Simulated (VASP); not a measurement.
# HfOs (Pm-3m) in VASP: further runs

Runs on HfOs. Level: PBEsol. Tasks: single point.

All numbers are computed with VASP 6.6.1; they aren't measurements. Logs are shortened: lines on timing, memory, paths and dates and some standing lists are left out, and cuts for length are marked.

### 1 The cell of the first run

The structure is cubic, space group Pm-3m (No. 221). The conventional cell has a = 3.195 Å, b = 3.195 Å, c = 3.195 Å, α = 90.00°, β = 90.00°, γ = 90.00°. Hf (site symmetry m-3m) has 8 Os at 2.77 Å and 6 Hf at 3.20 Å within 3.6 Å. Os (site symmetry m-3m) has 8 Hf at 2.77 Å and 6 Os at 3.20 Å within 3.6 Å.

### 2 Single point, PBEsol (16.31 Å³/atom)

Contents of INCAR:

```
PREC = Accurate ; ENCUT = 520
EDIFF = 1E-6 ; ISMEAR = -1
SIGMA = 0.05 ; LREAL = False
LASPH = True ; NELM = 100
ALGO = Normal ; ISIF = 2
LWAVE = False ; LCHARG = False
GGA = PS ; NBANDS = 16
```

Contents of KPOINTS:

```
regular mesh
0
Gamma
  10 10 10
```

Contents of POSCAR:

```
HfOs
1.0
    3.1952243635      0.0000000000      0.0000000000
    0.0000000000      3.1952243635      0.0000000000
    0.0000000000      0.0000000000      3.1952243635
Hf Os
1 1
Direct
    0.0000000000      0.0000000000      0.0000000000
    0.5000000000      0.5000000000      0.5000000000
```

Potentials or basis: VASP PAW PBE potentials, release 64 (Hf_pv, Os).

Run with:

```sh
cat potpaw_PBE.64/Hf_pv/POTCAR potpaw_PBE.64/Os/POTCAR > POTCAR
mpirun -np 1 vasp_std > vasp.out
```

OUTCAR:

```text
PREC = Accurate
   ENCUT = 520
   EDIFF = 1E-6
   ISMEAR = -1
   LREAL = False
   LASPH = True
   NELM = 100
   ISIF = 2
   GGA = PS

 ion  position               nearest neighbor table
   1  0.000  0.000  0.000-   2 2.77   2 2.77   2 2.77   2 2.77   2 2.77   2 2.77   2 2.77   2 2.77

   2  0.500  0.500  0.500-   1 2.77   1 2.77   1 2.77   1 2.77   1 2.77   1 2.77   1 2.77   1 2.77

  LATTYP: Found a simple cubic cell.
 ALAT       =     3.1952243635

  Lattice vectors:

 A1 = (   3.1952243635,   0.0000000000,   0.0000000000)
 A2 = (   0.0000000000,   3.1952243635,   0.0000000000)
 A3 = (   0.0000000000,   0.0000000000,   3.1952243635)

Analysis of symmetry for initial positions (statically):
=====================================================================
 Subroutine PRICEL returns:
 Original cell was already a primitive cell.

 Routine SETGRP: Setting up the symmetry group for a
 simple cubic supercell.

 Subroutine GETGRP returns: Found 48 space group operations
 (whereof 48 operations were pure point group operations)
 out of a pool of 48 trial point group operations.

The static configuration has the point symmetry O_h .

Analysis of symmetry for dynamics (positions and initial velocities):
=====================================================================
 Subroutine PRICEL returns:
 Original cell was already a primitive cell.

 Routine SETGRP: Setting up the symmetry group for a
 simple cubic supercell.

 Subroutine GETGRP returns: Found 48 space group operations
 (whereof 48 operations were pure point group operations)
 out of a pool of 48 trial point group operations.

The dynamic configuration has the point symmetry O_h .

 Subroutine INISYM returns: Found 48 space group operations
 (whereof 48 operations are pure point group operations),
 and found     1 'primitive' translations

----------------------------------------------------------------------------------------

                                     Primitive cell

  volume of cell :      32.6215

  direct lattice vectors                    reciprocal lattice vectors
     3.195224363  0.000000000  0.000000000     0.312967068  0.000000000  0.000000000
     0.000000000  3.195224363  0.000000000     0.000000000  0.312967068  0.000000000
     0.000000000  0.000000000  3.195224363     0.000000000  0.000000000  0.312967068

  length of vectors
[... 81 lines left out ...]
   NELM   =    100;   NELMIN=  2; NELMDL= -5     # of ELM steps
   EDIFF  = 0.1E-05   stopping-criterion for ELM
   LREAL  =      F    real-space projection
   EDIFFG = 0.1E-04   stopping-criterion for IOM
   NSW    =      0    number of steps for IOM
   IBRION =     -1    ionic relax: 0-MD 1-quasi-New 2-CG
   NFREE  =      0    steps in history (QN), initial steepest desc. (CG)
   ISIF   =      2    stress and relaxation
   ISYM   =      2    0-nonsym 1-usesym 2-fastsym
   POTIM  = 0.5000    time-step for ionic-motion
   TEBEG  =    0.0;   TEEND  =   0.0 temperature during run
   PSTRESS=    0.0 pullay stress
   NELECT =      18.0000    total number of electrons
   NUPDOWN=      -1.0000    fix difference up-down
   EMIN   =  10.00;   EMAX   =-10.00  energy-range for DOS
   EFERMI =   0.00;   METHOD = LEGACY
   ISMEAR =    -1;   SIGMA  =   0.05  broadening in eV -4-tet -1-fermi 0-gaus
   EFERMI_NEDOS =   21; number of points for ismear=-14 and -15
   IALGO  =     38    algorithm
   IMIX   =      4    mixing-type and parameters
     AMIX     =   0.40;   BMIX     =  1.00
     AMIX_MAG =   1.60;   BMIX_MAG =  1.00
  volume/ion in A,a.u.               =      16.31       110.07
  Fermi-wavevector in a.u.,A,eV,Ry     =   1.342758  2.537444 24.531279  1.802998
  Thomas-Fermi vector in A             =   2.470886
   LORBIT       =      0    0 simple, 1 ext, 2 COOP (PROOUT), +10 PAW based schemes
   GGA     = PS    functional components
   LHFCALC =     F    Hartree Fock is set to
   AEXX    =    0.0000 exact exchange contribution
   IVDW    =     0    specifies the selected vdW correction
   LEPSILON=     F    determine dielectric tensor
   LRPA    =     F    only Hartree local field effects (RPA)
 non-spin polarized calculation
  energy-cutoff  :      520.00
  volume of cell :       32.62
 maximum number of plane-waves:       912
 NGX is ok and might be reduce to    24
   NGX = 11   NGY = 11   NGZ = 11

 number of electron      17.9999998 magnetization

 Free energy of the ion-electron system (eV)
  ---------------------------------------------------
  ext. energy  EPLUGINS =         0.00000000
  ---------------------------------------------------
  free energy    TOTEN  =       -24.13315107 eV

  energy without entropy =      -24.13076213  energy(sigma->0) =      -24.13195660

 E-fermi :   7.4189     XC(G=0): -13.0878

 val. band max:        7.4021749945   @ k =   0.5000   0.1000   0.1000
 cond. band min:       7.5125786383   @ k =   0.5000   0.4000   0.1000
 fundamental gap:      0.1104036437
 Fermi energy:         7.4189000546

 k-point     1 :       0.0000    0.0000    0.0000
  band No.  band energies     occupation
      1     -22.7934      2.00000
      2     -22.7934      2.00000
      3     -22.7934      2.00000
      4      -1.8955      2.00000
      5       1.7217      2.00000
      6       1.7217      2.00000
[... 433 lines left out ...]
      3     -22.8199      2.00000
      4       0.3937      2.00000
      5       2.8714      2.00000
      6       3.1447      2.00000
[... 8 lines left out ...]
     15      14.4477      0.00000
     16      19.7877      0.00000

 [... further k-points ...]

------------------------ aborting loop because EDIFF is reached ----------------------------------------

  FORCE on cell =-STRESS in cart. coord.  units (eV):
  Direction    XX          YY          ZZ          XY          YZ          ZX
  --------------------------------------------------------------------------------------
  -------------------------------------------------------------------------------------
  Total        1.1091651      1.1091651      1.1091651     -0.0000000      0.0000000     -0.0000000
  in kB       54.4756844     54.4756844     54.4756844     -0.0000000      0.0000000     -0.0000000
  external PRESSURE =      54.4756844 kB  Pullay stress =       0.0000000 kB

 VOLUME and BASIS-vectors are now :
 -----------------------------------------------------------------------------
  energy-cutoff  :      520.00
  volume of cell :       32.62
      direct lattice vectors                 reciprocal lattice vectors
     3.195224363  0.000000000  0.000000000     0.312967068  0.000000000  0.000000000
     0.000000000  3.195224363  0.000000000     0.000000000  0.312967068  0.000000000
     0.000000000  0.000000000  3.195224363     0.000000000  0.000000000  0.312967068

 POSITION                                       TOTAL-FORCE (eV/Angst)
 -----------------------------------------------------------------------------------
      0.00000      0.00000      0.00000         0.000000      0.000000      0.000000
      1.59761      1.59761      1.59761         0.000000      0.000000      0.000000
 -----------------------------------------------------------------------------------
    total drift:                                0.000000      0.000000     -0.000000

  FREE ENERGIE OF THE ION-ELECTRON SYSTEM (eV)
  ---------------------------------------------------
  free  energy   TOTEN  =       -24.1331510741 eV

  energy  without entropy=      -24.1307621281  energy(sigma->0) =      -24.13195660
```

OSZICAR:

```text
N       E                     dE             d eps       ncg     rms          rms(c)
DAV:   1     0.703495357892E+02    0.70350E+02   -0.92920E+03  1792   0.108E+03
DAV:   2    -0.221910907937E+02   -0.92541E+02   -0.83650E+02  2136   0.288E+02
DAV:   3    -0.250787180920E+02   -0.28876E+01   -0.28533E+01  2336   0.384E+01
DAV:   4    -0.251010962711E+02   -0.22378E-01   -0.22375E-01  2120   0.407E+00
DAV:   5    -0.251013906385E+02   -0.29437E-03   -0.29436E-03  2360   0.379E-01    0.737E+01
DAV:   6    -0.243949414578E+02    0.70645E+00   -0.10137E+00  2416   0.730E+00    0.392E+01
DAV:   7    -0.242302734035E+02    0.16467E+00   -0.86434E-01  2304   0.667E+00    0.129E+01
DAV:   8    -0.241371511974E+02    0.93122E-01   -0.29510E-01  2384   0.428E+00    0.162E+00
DAV:   9    -0.241332244819E+02    0.39267E-02   -0.25173E-02  2304   0.125E+00    0.855E-01
DAV:  10    -0.241331498460E+02    0.74636E-04   -0.42052E-04  2200   0.164E-01    0.734E-02
DAV:  11    -0.241331519176E+02   -0.20716E-05   -0.12209E-05  2384   0.303E-02    0.137E-01
DAV:  12    -0.241331510741E+02    0.84342E-06   -0.59939E-06  2416   0.183E-02
   1 F= -.24133151E+02 E0= -.24131957E+02  d E =-.238895E-02
```

stdout:

```text
POSCAR found type information on POSCAR HfOs
 POSCAR found :  2 types and       2 ions
 scaLAPACK will be used
 -----------------------------------------------------------------------------
|                                                                             |
|                                                                             |
|     You enforced a specific xc type in the INCAR file but a different       |
|     I HOPE YOU KNOW WHAT YOU ARE DOING!                                     |
|                                                                             |
 -----------------------------------------------------------------------------

 LDA part: xc-table for (Slater+PW92), standard interpolation
 POSCAR, INCAR and KPOINTS ok, starting setup
 FFT: planning ... GRIDC
 FFT: planning ... GRID_SOFT
 FFT: planning ... GRID
 WAVECAR not read
 entering main loop
```

Wall time 39 s (1 thread of AMD EPYC 7R13, shared host); peak memory 0.13 GiB.

What came out:

```
Free energy            : -24.1332 eV
Pressure               : 5.4 GPa
Band gap on the k mesh : zero (bands 9 and 10 overlap by 1.44 eV)
```

Caveat: the pressure is far from zero, so the cell isn’t at rest at this level; the potentials were made for another functional, which shifts forces and pressure; spin-orbit coupling is left out, which moves the levels of the heavy elements.

(Part 1 of 2 ends here.)
